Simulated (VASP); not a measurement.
# Ba3PbO (P4/mmm) in VASP: single point with r2SCAN

Aim: the single point of Ba3PbO with r2SCAN.

Everything below comes from runs of VASP 6.6.1. Logs are shortened: lines on timing, memory, paths and dates and some standing lists are left out, and cuts for length are marked.

### Step 1. The cell of the first run

The structure is tetragonal, space group P4/mmm (No. 123). Conventional cell: a = 5.459 Å, b = 5.459 Å, c = 5.787 Å, α = 90.00°, β = 90.00°, γ = 90.00°. Ba (site symmetry mmm) has 2 O at 2.73 Å within 3.6 Å. Ba (site symmetry 4/mmm) has 2 O at 2.89 Å and 4 Pb at 3.86 Å and 8 Ba at 3.98 Å within 4.0 Å. Pb (site symmetry 4/mmm) has 12 Ba at 3.86 to 3.98 Å and 8 O at 4.82 Å within 5.1 Å. O (site symmetry 4/mmm) has 6 Ba at 2.73 to 2.89 Å within 3.6 Å.

### Step 2. Single point, r2SCAN (strain +0.0600 x Voigt [0, 0, 1, 0, 0, 0])

POSCAR reads:

```
Ba3PbO
1.0
    5.4590000000      0.0000000000      0.0000000000
    0.0000000000      5.4590000000      0.0000000000
    0.0000000000      0.0000000000      5.7865400000
Ba Pb O
3 1 1
Direct
    0.0000000000      0.5000000000      0.5000000000
    0.5000000000      0.0000000000      0.5000000000
    0.5000000000      0.5000000000      0.0000000000
    0.0000000000      0.0000000000      0.0000000000
    0.5000000000      0.5000000000      0.5000000000
```

INCAR.step1 reads:

```
PREC = Accurate ; ENCUT = 520
ISMEAR = 0 ; SIGMA = 0.15
LREAL = F ; LASPH = T
NELM = 80 ; NBANDS = 33
GGA = PE ; ALGO = Normal
EDIFF = 1E-4 ; LWAVE = T
LCHARG = F
```

INCAR.step2 reads:

```
PREC = Accurate ; ENCUT = 520
EDIFF = 1E-6 ; ISMEAR = 0
SIGMA = 0.15 ; LREAL = F
LASPH = T ; NELM = 80
ALGO = Normal ; ISIF = 2
LWAVE = F ; LCHARG = F
METAGGA = R2SCAN ; LMIXTAU = T
NBANDS = 33 ; ISTART = 1
```

KPOINTS reads:

```
regular mesh
0
Gamma
  10 10 10
```

Potentials or basis: VASP PAW PBE potentials, release 64 (Ba_sv, Pb_d, O).

The run is started by

```
$ cat potpaw_PBE.64/Ba_sv/POTCAR potpaw_PBE.64/Pb_d/POTCAR potpaw_PBE.64/O/POTCAR > POTCAR
$ cp INCAR.step1 INCAR
$ mpirun -np 1 vasp_std > vasp.out
$ cp INCAR.step2 INCAR
$ mpirun -np 1 vasp_std > vasp.out
```

OUTCAR:

```text
PREC = Accurate
   ENCUT = 520
   EDIFF = 1E-6
   ISMEAR = 0
   LREAL = F
   LASPH = T
   NELM = 80
   ISIF = 2
   METAGGA = R2SCAN
   ISTART = 1

 ion  position               nearest neighbor table
   1  0.000  0.500  0.500-   5 2.73   5 2.73   2 3.86   2 3.86   2 3.86   2 3.86   4 3.98   4 3.98
                             4 3.98   3 3.98   3 3.98   3 3.98   3 3.98   4 3.98
   2  0.500  0.000  0.500-   5 2.73   5 2.73   1 3.86   1 3.86   1 3.86   1 3.86   4 3.98   3 3.98
                             3 3.98   3 3.98   3 3.98   4 3.98   4 3.98   4 3.98
   3  0.500  0.500  0.000-   5 2.89   5 2.89   4 3.86   4 3.86   4 3.86   4 3.86   1 3.98   2 3.98
                             2 3.98   2 3.98   1 3.98   1 3.98   1 3.98   2 3.98
   4  0.000  0.000  0.000-   3 3.86   3 3.86   3 3.86   3 3.86   2 3.98   1 3.98   2 3.98   1 3.98
                             2 3.98   1 3.98   2 3.98   1 3.98
   5  0.500  0.500  0.500-   1 2.73   2 2.73   2 2.73   1 2.73   3 2.89   3 2.89

  LATTYP: Found a simple tetragonal cell.
 ALAT       =     5.4590000000
 C/A-ratio  =     1.0600000000

  Lattice vectors:

 A1 = (   5.4590000000,   0.0000000000,   0.0000000000)
 A2 = (   0.0000000000,   5.4590000000,   0.0000000000)
 A3 = (   0.0000000000,   0.0000000000,   5.7865400000)

Analysis of symmetry for initial positions (statically):
=====================================================================
 Subroutine PRICEL returns:
 Original cell was already a primitive cell.

 Routine SETGRP: Setting up the symmetry group for a
 simple tetragonal supercell.

 Subroutine GETGRP returns: Found 16 space group operations
 (whereof 16 operations were pure point group operations)
 out of a pool of 16 trial point group operations.

The static configuration has the point symmetry D_4h.

Analysis of symmetry for dynamics (positions and initial velocities):
=====================================================================
 Subroutine PRICEL returns:
 Original cell was already a primitive cell.

 Routine SETGRP: Setting up the symmetry group for a
 simple tetragonal supercell.

 Subroutine GETGRP returns: Found 16 space group operations
 (whereof 16 operations were pure point group operations)
 out of a pool of 16 trial point group operations.

The dynamic configuration has the point symmetry D_4h.

 Subroutine INISYM returns: Found 16 space group operations
 (whereof 16 operations are pure point group operations),
 and found     1 'primitive' translations

----------------------------------------------------------------------------------------

                                     Primitive cell
[... 96 lines left out ...]
   NELM   =     80;   NELMIN=  2; NELMDL=  0     # of ELM steps
   EDIFF  = 0.1E-05   stopping-criterion for ELM
   LREAL  =      F    real-space projection
   EDIFFG = 0.1E-04   stopping-criterion for IOM
   NSW    =      0    number of steps for IOM
   IBRION =     -1    ionic relax: 0-MD 1-quasi-New 2-CG
   NFREE  =      0    steps in history (QN), initial steepest desc. (CG)
   ISIF   =      2    stress and relaxation
   ISYM   =      2    0-nonsym 1-usesym 2-fastsym
   POTIM  = 0.5000    time-step for ionic-motion
   TEBEG  =    0.0;   TEEND  =   0.0 temperature during run
   PSTRESS=    0.0 pullay stress
   NELECT =      50.0000    total number of electrons
   NUPDOWN=      -1.0000    fix difference up-down
   EMIN   =  10.00;   EMAX   =-10.00  energy-range for DOS
   EFERMI =   0.00;   METHOD = LEGACY
   ISMEAR =     0;   SIGMA  =   0.15  broadening in eV -4-tet -1-fermi 0-gaus
   EFERMI_NEDOS =   21; number of points for ismear=-14 and -15
   IALGO  =     38    algorithm
   IMIX   =      4    mixing-type and parameters
     AMIX     =   0.40;   BMIX     =  1.00
     AMIX_MAG =   1.60;   BMIX_MAG =  1.00
  volume/ion in A,a.u.               =      34.49       232.74
  Fermi-wavevector in a.u.,A,eV,Ry     =   1.083552  2.047616 15.974397  1.174085
  Thomas-Fermi vector in A             =   2.219621
   LORBIT       =      0    0 simple, 1 ext, 2 COOP (PROOUT), +10 PAW based schemes
   METAGGA = R2SCAN    functional components
   LHFCALC =     F    Hartree Fock is set to
   AEXX    =    0.0000 exact exchange contribution
   IVDW    =     0    specifies the selected vdW correction
   LEPSILON=     F    determine dielectric tensor
   LRPA    =     F    only Hartree local field effects (RPA)
 non-spin polarized calculation
 Gauss-broadening in eV      SIGMA  =   0.15
  energy-cutoff  :      520.00
  volume of cell :      172.44
 maximum number of plane-waves:      4694
 NGX is ok and might be reduce to    42
   NGX = 21   NGY = 21   NGZ = 21

 number of electron      50.0000004 magnetization

 Free energy of the ion-electron system (eV)
  ---------------------------------------------------
  ext. energy  EPLUGINS =         0.00000000
  ---------------------------------------------------
  free energy    TOTEN  =      -149.31252203 eV

  energy without entropy =     -149.30995748  energy(sigma->0) =     -149.31123975

 E-fermi :   3.7109     XC(G=0):  -9.3748

 val. band max:        3.6684544557   @ k =   0.1000   0.1000   0.0000
 cond. band min:       3.7227767848   @ k =   0.0000   0.0000   0.1000
 fundamental gap:      0.0543223291
 Fermi energy:         3.7108793647

 k-point     1 :       0.0000    0.0000    0.0000
  band No.  band energies     occupation
      1     -26.0283      2.00000
      2     -25.8345      2.00000
      3     -25.7966      2.00000
      4     -15.2105      2.00000
      5     -12.6448      2.00000
      6     -12.6448      2.00000
[... 853 lines left out ...]
     32       6.9887      0.00000
     33       7.2445      0.00000

 [... further k-points ...]
[... 5 lines left out ...]
  --------------------------------------------------------------------------------------
  -------------------------------------------------------------------------------------
  Total        0.2311535      0.2311535     -2.6838130      0.0000000     -0.0000000      0.0000000
  in kB        2.1476622      2.1476622    -24.9354770      0.0000000     -0.0000000      0.0000000
  external PRESSURE =      -6.8800509 kB  Pullay stress =       0.0000000 kB

 VOLUME and BASIS-vectors are now :
 -----------------------------------------------------------------------------
  energy-cutoff  :      520.00
  volume of cell :      172.44
      direct lattice vectors                 reciprocal lattice vectors
     5.459000000  0.000000000  0.000000000     0.183183733  0.000000000  0.000000000
     0.000000000  5.459000000  0.000000000     0.000000000  0.183183733  0.000000000
     0.000000000  0.000000000  5.786540000     0.000000000  0.000000000  0.172814843

 POSITION                                       TOTAL-FORCE (eV/Angst)
 -----------------------------------------------------------------------------------
      0.00000      2.72950      2.89327         0.000000      0.000000      0.000000
      2.72950      0.00000      2.89327         0.000000      0.000000      0.000000
      2.72950      2.72950      0.00000         0.000000      0.000000      0.000000
      0.00000      0.00000      0.00000         0.000000      0.000000      0.000000
      2.72950      2.72950      2.89327         0.000000      0.000000      0.000000
 -----------------------------------------------------------------------------------
    total drift:                                0.000000     -0.000000     -0.000000

  FREE ENERGIE OF THE ION-ELECTRON SYSTEM (eV)
  ---------------------------------------------------
  free  energy   TOTEN  =      -149.3125220259 eV

  energy  without entropy=     -149.3099574793  energy(sigma->0) =     -149.31123975
```

Run time: 78 min. Hardware: 1 thread of Oxide Virtual Turin-like, shared host; peak memory 0.76 GiB.

What came out:

| Item | Value |
| --- | --- |
| Free energy | -149.3125 eV |
| Pressure | -0.7 GPa |
| Band gap on the k mesh | zero (bands 25 and 26 overlap by 0.16 eV) |

Stress tensor (GPa, compression positive):
```
 0.21  0.00  0.00
 0.00  0.21  0.00
 0.00  0.00 -2.49
```

Caveat: the cell differs from its parent crystal (strain +0.0600 x Voigt [0, 0, 1, 0, 0, 0]); the PAW data sets were made with another functional, which shifts forces and pressure a little; spin-orbit coupling is left out, which moves the levels of the heavy elements.
